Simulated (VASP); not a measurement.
# Lattice of TiFe, functional by functional, part 2 of 3

How much does the relaxed cell of TiFe depend on the functional? The starting structure is a measured crystal structure from the Crystallography Open Database.

VASP 6.6.1.

Results so far: PBEsol 12.34 Å³ an atom; LDA 11.98 Å³ an atom.

### Step 4. Relaxation with PBE

Level of this step: PBE, spin-polarised from a ferromagnetic start; plane waves and PAW (Fe, Ti_sv) (VASP).

PBE, the usual starting point, adds the gradient of the density.

File INCAR:

```
SYSTEM = TiFe
PREC = Accurate
ENCUT = 450
EDIFF = 1E-06
NELM = 100
ISMEAR = 1
SIGMA = 0.1
LREAL = .FALSE.
ALGO = Normal
GGA = PE
ISPIN = 2
MAGMOM = 3 1
LMAXMIX = 4
LORBIT = 11
LWAVE = .FALSE.
LCHARG = .FALSE.
KPAR = 2
IBRION = 2
NSW = 50
ISIF = 3
EDIFFG = -0.01
```

File POSCAR:

```
TiFe
1.0
    2.9760000000      0.0000000000      0.0000000000
    0.0000000000      2.9760000000      0.0000000000
    0.0000000000      0.0000000000      2.9760000000
Fe Ti
1 1
Direct
    0.0000000000      0.0000000000      0.0000000000
    0.5000000000      0.5000000000      0.5000000000
```

File KPOINTS:

```
Automatic mesh
0
Gamma
10 10 10
0 0 0
```

Potentials, in the order of the species: Fe and Ti_sv (PBE family, release 64).

The run is started by

```console
$ mpirun -np 2 vasp_std
```

The program printed:

```text
[banner, memory and clock lines left out]
running    2 mpi-ranks, on    1 nodes
[...]
LDA part: xc-table for (Slater+PW92), standard interpolation
 POSCAR, INCAR and KPOINTS ok, starting setup
[...]
entering main loop
       N       E                     dE             d eps       ncg     rms          rms(c)
DAV:   1     0.149889096556E+03    0.14989E+03   -0.96629E+03  3632   0.147E+03
DAV:   2    -0.535963170086E+01   -0.15525E+03   -0.15065E+03  3880   0.352E+02
DAV:   3    -0.176834489408E+02   -0.12324E+02   -0.12173E+02  5936   0.923E+01
DAV:   4    -0.181503488117E+02   -0.46690E+00   -0.46561E+00  4152   0.149E+01
[...]
DAV:  19    -0.169157462928E+02   -0.23008E-05   -0.20308E-05  5296   0.334E-02    0.796E-03
DAV:  20    -0.169157478094E+02   -0.15166E-05   -0.26803E-05  5152   0.407E-02    0.394E-03
DAV:  21    -0.169157480476E+02   -0.23821E-06   -0.14995E-06  1792   0.973E-03
   1 F= -.16915748E+02 E0= -.16915499E+02  d E =-.169157E+02  mag=     0.0175
[...]
DAV:  11    -0.169101319396E+02   -0.97142E-06   -0.35819E-06  3576   0.182E-02
   2 F= -.16910132E+02 E0= -.16910013E+02  d E =0.561611E-02  mag=     0.0014
 trial-energy change:    0.005616  1 .order    0.006839   -0.049297    0.062975
 step:   0.4553(harm=  0.4391)  dis= 0.00000  next Energy=   -16.927086 (dE=-0.113E-01)
[...]
N       E                     dE             d eps       ncg     rms          rms(c)
DAV:   1    -0.171925924942E+02   -0.28246E+00   -0.62651E+00  3664   0.365E+01    0.476E+00
DAV:   2    -0.172996833910E+02   -0.10709E+00   -0.34244E+00  4160   0.227E+01    0.752E+00
DAV:   3    -0.169681190083E+02    0.33156E+00   -0.26851E+00  5168   0.176E+01    0.265E+00
DAV:   4    -0.169208798784E+02    0.47239E-01   -0.15700E-01  5072   0.400E+00    0.550E-01
[...]
DAV:   8    -0.169272271522E+02   -0.43309E-04   -0.39595E-04  5168   0.112E-01    0.406E-02
DAV:   9    -0.169272404145E+02   -0.13262E-04   -0.40399E-05  4608   0.469E-02    0.108E-02
DAV:  10    -0.169272412986E+02   -0.88412E-06   -0.82405E-06  4440   0.234E-02
   3 F= -.16927241E+02 E0= -.16927025E+02  d E =-.114933E-01  mag=     0.0011
[...]
reached required accuracy - stopping structural energy minimisation
```

Run time: 21 s. Hardware: 2 MPI ranks of Intel Xeon 6975P-C (Granite Rapids), shared host; peak memory 0.32 GiB; 40 s of CPU time.

OUTCAR, selected parts (step 4):

```text
  Total       -0.0130159     -0.0130159     -0.0130159     -0.0000000     -0.0000000     -0.0000000
  in kB       -0.8131114     -0.8131114     -0.8131114     -0.0000000     -0.0000000     -0.0000000
  external PRESSURE =      -0.8131114 kB  Pullay stress =       0.0000000 kB

 POSITION                                       TOTAL-FORCE (eV/Angst)
 -----------------------------------------------------------------------------------
      0.00000      0.00000      0.00000         0.000000      0.000000      0.000000
      1.47451      1.47451      1.47451        -0.000000     -0.000000      0.000000
 -----------------------------------------------------------------------------------
    total drift:                                0.000000      0.000000     -0.000000

  FREE ENERGIE OF THE ION-ELECTRON SYSTEM (eV)
  ---------------------------------------------------
  free  energy   TOTEN  =       -16.9272412986 eV

  energy  without entropy=      -16.9265911757  energy(sigma->0) =      -16.92702459

 magnetization (x)
# of ion       s       p       d       tot
------------------------------------------
    1       -0.000  -0.000   0.004   0.003
    2       -0.000  -0.000  -0.002  -0.002
--------------------------------------------------
tot         -0.000  -0.000   0.002   0.002

[... 2 parts as in an earlier step ...]

[... 2 further parts left out ...]
[key lines of the parts left out:]
E-fermi :   8.5676
```

With PBE the relaxed cell holds 12.823 Å³ an atom, -2.69 % against the measured cell, with a = 2.949 Å. That is +3.94 % from PBEsol.

### Step 5. Relaxation with PBEsol + D3(BJ)

D3 with Becke-Johnson damping keeps a finite attraction at short range. This run starts from the cell of an earlier relaxation, which isn't shown; the restart sets up the plane waves anew.

Changes to INCAR since step 4:

```diff
@@ -9,3 +9,4 @@
 ALGO = Normal
-GGA = PE
+GGA = PS
+IVDW = 12
 ISPIN = 2
```

File POSCAR:

```
TiFe
1.0
    2.8803292115      0.0000000000      0.0000000000
    0.0000000000      2.8803292115      0.0000000000
    0.0000000000      0.0000000000      2.8803292115
Fe Ti
1 1
Direct
    0.0000000000      0.0000000000      0.0000000000
    0.5000000000      0.5000000000      0.5000000000
```

KPOINTS is that of step 4.

The run is started by

```console
$ mpirun -np 2 vasp_std
```

The program printed:

```text
[banner, memory and clock lines left out]
running    2 mpi-ranks, on    1 nodes
[...]
[... a notice as in an earlier step ...]

 LDA part: xc-table for (Slater+PW92), standard interpolation
 POSCAR, INCAR and KPOINTS ok, starting setup
[...]
entering main loop
       N       E                     dE             d eps       ncg     rms          rms(c)
DAV:   1     0.146996367995E+03    0.14700E+03   -0.96329E+03  3648   0.150E+03
DAV:   2    -0.684979687178E+01   -0.15385E+03   -0.14912E+03  3824   0.355E+02
DAV:   3    -0.189463010920E+02   -0.12097E+02   -0.11949E+02  5832   0.936E+01
DAV:   4    -0.193806395073E+02   -0.43434E+00   -0.43332E+00  4120   0.144E+01
[...]
DAV:  14    -0.181924343899E+02    0.15674E-04   -0.16644E-05  4400   0.390E-02    0.299E-02
DAV:  15    -0.181924304992E+02    0.38906E-05   -0.16081E-05  4216   0.393E-02    0.159E-02
DAV:  16    -0.181924302187E+02    0.28051E-06   -0.21133E-06  2048   0.146E-02
   1 F= -.19303916E+02 E0= -.19303756E+02  d E =-.193039E+02  mag=    -0.0004
[...]
DAV:   7    -0.181899565782E+02   -0.48459E-05   -0.12460E-05  4712   0.265E-02    0.375E-03
DAV:   8    -0.181899566415E+02   -0.63285E-07   -0.16023E-06  3072   0.831E-03
   2 F= -.19303912E+02 E0= -.19303756E+02  d E =0.462230E-05  mag=    -0.0000
 trial-energy change:    0.000005  1 .order    0.000001   -0.000067    0.000069
 step:   0.4928(harm=  0.4928)  dis= 0.00000  next Energy=   -19.303933 (dE=-0.165E-04)
[...]
N       E                     dE             d eps       ncg     rms          rms(c)
DAV:   1    -0.181915251892E+02   -0.15686E-02   -0.70321E-03  3664   0.122E+00    0.161E-01
DAV:   2    -0.181915493742E+02   -0.24185E-04   -0.29620E-03  4128   0.714E-01    0.212E-01
DAV:   3    -0.181912945301E+02    0.25484E-03   -0.23277E-03  5128   0.556E-01    0.977E-02
DAV:   4    -0.181912260220E+02    0.68508E-04   -0.21585E-04  4808   0.156E-01    0.150E-02
DAV:   5    -0.181912297188E+02   -0.36967E-05   -0.11616E-05  5184   0.217E-02    0.140E-02
DAV:   6    -0.181912324270E+02   -0.27083E-05   -0.64581E-06  5224   0.140E-02    0.813E-03
DAV:   7    -0.181912331726E+02   -0.74555E-06   -0.27373E-06  3712   0.131E-02
   3 F= -.19303935E+02 E0= -.19303776E+02  d E =-.188465E-04  mag=    -0.0000
[...]
reached required accuracy - stopping structural energy minimisation
```

Elapsed: 13 s, on 2 MPI ranks; peak memory 0.3 GiB; 26 s of CPU time.

From OUTCAR (step 5):

```text
 Edisp (eV)   -1.11396

 Edisp (eV)   -1.11270

  Total       0.00690     0.00690     0.00690    -0.00000     0.00000     0.00000
  in kB       0.46305     0.46305     0.46305    -0.00000     0.00000     0.00000
  external pressure =        0.46 kB  Pullay stress =        0.00 kB

 POSITION                                       TOTAL-FORCE (eV/Angst)
 -----------------------------------------------------------------------------------
      0.00000      0.00000      0.00000         0.000000      0.000000      0.000000
      1.43964      1.43964      1.43964        -0.000000     -0.000000      0.000000
 -----------------------------------------------------------------------------------
    total drift:                               -0.000000      0.000000      0.000000

  FREE ENERGIE OF THE ION-ELECTRON SYSTEM (eV)
  ---------------------------------------------------
  free  energy   TOTEN  =       -19.3039351484 eV

  energy  without entropy=      -19.3034581060  energy(sigma->0) =      -19.30377613

 magnetization (x)
# of ion       s       p       d       tot
------------------------------------------
    1       -0.000   0.000  -0.000  -0.000
    2        0.000   0.000   0.000   0.000
--------------------------------------------------
tot         -0.000   0.000  -0.000  -0.000

[... 2 parts as in an earlier step ...]

[... 2 further parts left out ...]
[key lines of the parts left out:]
E-fermi :   9.2244
```

With PBEsol + D3(BJ) the relaxed cell holds 11.935 Å³ an atom, -9.44 % against the measured cell, with a = 2.879 Å. That is -3.26 % from PBEsol.

### Step 6. Relaxation with r2SCAN

r2SCAN adds the kinetic-energy density, costs more than a GGA and is run with LASPH. This run starts from the cell of an earlier relaxation, which isn't shown; the restart sets up the plane waves anew.

Changes to INCAR since step 5:

```diff
@@ -9,4 +9,4 @@
 ALGO = Normal
-GGA = PS
-IVDW = 12
+METAGGA = R2SCAN
+LASPH = .TRUE.
 ISPIN = 2
```

File POSCAR:

```
TiFe
1.0
    2.9393008751      0.0000000000      0.0000000000
    0.0000000000      2.9393008751      0.0000000000
    0.0000000000      0.0000000000      2.9393008751
Fe Ti
1 1
Direct
    0.0000000000      0.0000000000      0.0000000000
    0.5000000000      0.5000000000      0.5000000000
```

KPOINTS is that of step 5.

The run is started by

```console
$ mpirun -np 2 vasp_std
```

The program printed:

```text
[banner, memory and clock lines left out]
running    2 mpi-ranks, on    1 nodes
[...]
[... a notice as in an earlier step ...]

 LDA part: xc-table for (None), standard interpolation
 POSCAR, INCAR and KPOINTS ok, starting setup
[...]
entering main loop
       N       E                     dE             d eps       ncg     rms          rms(c)
DAV:   1     0.140756014716E+03    0.14076E+03   -0.99304E+03  3680   0.153E+03
DAV:   2    -0.185141370571E+02   -0.15927E+03   -0.15439E+03  3928   0.363E+02
DAV:   3    -0.320882942342E+02   -0.13574E+02   -0.13358E+02  5864   0.991E+01
DAV:   4    -0.326777537662E+02   -0.58946E+00   -0.58831E+00  4184   0.167E+01
[...]
DAV:  57    -0.277914517729E+02    0.30357E-06   -0.14103E-05  5168   0.377E-02    0.957E-03
DAV:  58    -0.277914552055E+02   -0.34326E-05   -0.77415E-05  5232   0.708E-02    0.957E-03
DAV:  59    -0.277914557184E+02   -0.51287E-06   -0.42786E-06  3520   0.211E-02
   1 F= -.27791456E+02 E0= -.27791111E+02  d E =-.277915E+02  mag=    -0.0013
[...]
reached required accuracy - stopping structural energy minimisation
```

The job ended after 99 s (2 MPI ranks; peak memory 0.3 GiB).

Parts of OUTCAR (step 6):

```text
  Total       -0.0066145     -0.0066145     -0.0066145     -0.0000000      0.0000000      0.0000000
  in kB       -0.4173261     -0.4173261     -0.4173261     -0.0000000      0.0000000      0.0000000
  external PRESSURE =      -0.4173261 kB  Pullay stress =       0.0000000 kB

 POSITION                                       TOTAL-FORCE (eV/Angst)
 -----------------------------------------------------------------------------------
      0.00000      0.00000      0.00000         0.000000      0.000000      0.000000
      1.46965      1.46965      1.46965         0.000000      0.000000      0.000000
 -----------------------------------------------------------------------------------
    total drift:                               -0.000000      0.000000      0.000000

  FREE ENERGIE OF THE ION-ELECTRON SYSTEM (eV)
  ---------------------------------------------------
  free  energy   TOTEN  =       -27.7914557184 eV

  energy  without entropy=      -27.7904228666  energy(sigma->0) =      -27.79111143

 magnetization (x)
# of ion       s       p       d       tot
------------------------------------------
    1        0.000  -0.000   0.002   0.001
    2       -0.000  -0.000  -0.002  -0.002
--------------------------------------------------
tot         -0.000  -0.000   0.000  -0.000

[... 2 parts as in an earlier step ...]

[... 2 further parts left out ...]
[key lines of the parts left out:]
E-fermi :   8.6585
```

With r2SCAN the relaxed cell holds 12.697 Å³ an atom, -3.65 % against the measured cell, with a = 2.939 Å. That is +2.91 % from PBEsol.

### Step 7. Relaxation with r2SCAN + rVV10

rVV10 adds a nonlocal correlation energy for dispersion. This run starts from the cell of an earlier relaxation, which isn't shown; the restart sets up the plane waves anew.

Changes to INCAR since step 6:

```diff
@@ -10,2 +10,6 @@
 METAGGA = R2SCAN
+LUSE_VDW = .TRUE.
+IVDW_NL = 2
+BPARAM = 11.95
+CPARAM = 0.0093
 LASPH = .TRUE.
```

File POSCAR:

```
TiFe
1.0
    2.9327614270      0.0000000000      0.0000000000
    0.0000000000      2.9327614270      0.0000000000
    0.0000000000      0.0000000000      2.9327614270
Fe Ti
1 1
Direct
    0.0000000000      0.0000000000      0.0000000000
    0.5000000000      0.5000000000      0.5000000000
```

KPOINTS is that of step 6.

The run is started by

```console
$ mpirun -np 2 vasp_std
```

The program printed:

```text
[banner, memory and clock lines left out]
running    2 mpi-ranks, on    1 nodes
[...]
|                                                                             |
|               ----> ADVICE to this user running VASP <----                  |
|                                                                             |
|     You have switched on vdW-DFT.                                           |
|     This routine was written and supplied by Jiri Klimes. We recommend      |
|     that you carefully read and cite the following publications:            |
|       J. Klimes, D.R. Bowler, A. Michelides                                 |
|          J. Phys.: Cond Matt. 22 022201 (2010)                              |
|       J. Klimes, D.R. Bowler, A. Michelides                                 |
|          Phys. Rev. B. 83, 195131 (2011)                                    |
|     and references therein.                                                 |
|                                                                             |

[...]
DAV:  31    -0.273603318914E+02   -0.44723E-05   -0.38222E-06  2784   0.199E-02    0.194E-02
Total rVV10 correction in eV:      0.4297994    21.9638070
Total rVV10 correction in eV:      0.4297994    21.9638070
DAV:  32    -0.273603440116E+02   -0.12120E-04   -0.97296E-05  4976   0.767E-02    0.136E-02
Total rVV10 correction in eV:      0.4297992    21.9638070
Total rVV10 correction in eV:      0.4297992    21.9638070
DAV:  33    -0.273603446000E+02   -0.58843E-06   -0.16105E-05  5320   0.378E-02    0.101E-02
Total rVV10 correction in eV:      0.4297998    21.9638070
Total rVV10 correction in eV:      0.4297998    21.9638070
DAV:  34    -0.273603459742E+02   -0.13741E-05   -0.11468E-05  4448   0.254E-02    0.659E-03
Total rVV10 correction in eV:      0.4298016    21.9638070
Total rVV10 correction in eV:      0.4298016    21.9638070
DAV:  35    -0.273603461070E+02   -0.13283E-06   -0.34263E-06  2320   0.172E-02
Total rVV10 correction in eV:      0.4298043    21.9638070
Total rVV10 correction in eV:      0.4298043    21.9638070
Total rVV10 correction in eV:      0.4298004    21.9638070
Total rVV10 correction in eV:      0.4298004    21.9638070
   1 F= -.27360346E+02 E0= -.27359984E+02  d E =-.273603E+02  mag=    -0.0004
[...]
reached required accuracy - stopping structural energy minimisation
```

Elapsed: 70 s, on 2 MPI ranks; peak memory 0.4 GiB; 2.3 min of CPU time.

From OUTCAR (step 7):

```text
  Total       -0.0123860     -0.0123860     -0.0123860     -0.0000000      0.0000000     -0.0000000
  in kB       -0.7867039     -0.7867039     -0.7867039     -0.0000000      0.0000000     -0.0000000
  external PRESSURE =      -0.7867039 kB  Pullay stress =       0.0000000 kB

 POSITION                                       TOTAL-FORCE (eV/Angst)
 -----------------------------------------------------------------------------------
      0.00000      0.00000      0.00000         0.000000      0.000000      0.000000
      1.46638      1.46638      1.46638         0.000000      0.000000      0.000000
 -----------------------------------------------------------------------------------
    total drift:                               -0.000000      0.000000      0.000000

  FREE ENERGIE OF THE ION-ELECTRON SYSTEM (eV)
  ---------------------------------------------------
  free  energy   TOTEN  =       -27.3603461070 eV

  energy  without entropy=      -27.3592586370  energy(sigma->0) =      -27.35998362

 magnetization (x)
# of ion       s       p       d       tot
------------------------------------------
    1        0.000  -0.000   0.001   0.001
    2       -0.000  -0.000  -0.001  -0.001
--------------------------------------------------
tot         -0.000  -0.000  -0.000  -0.000

[... 2 parts as in an earlier step ...]

[... 2 further parts left out ...]
[key lines of the parts left out:]
E-fermi :   8.7221
```

With r2SCAN + rVV10 the relaxed cell holds 12.612 Å³ an atom, -4.30 % against the measured cell, with a = 2.933 Å. That is +2.23 % from PBEsol.

[end of part 2 of 3]

[Lines on the potential files, build, host, timing and source positions are cut from VASP's logs without a mark.]

[Logs are printed without paths, hosts, clocks, repeated set-up lines and the standing remarks that a program may print on its own settings, such as how far it seeks lower states.]

[Hosts, paths, dates, database ids (printed as entryN), source tags and the programs' standing remarks are cut or masked in the printed files.]
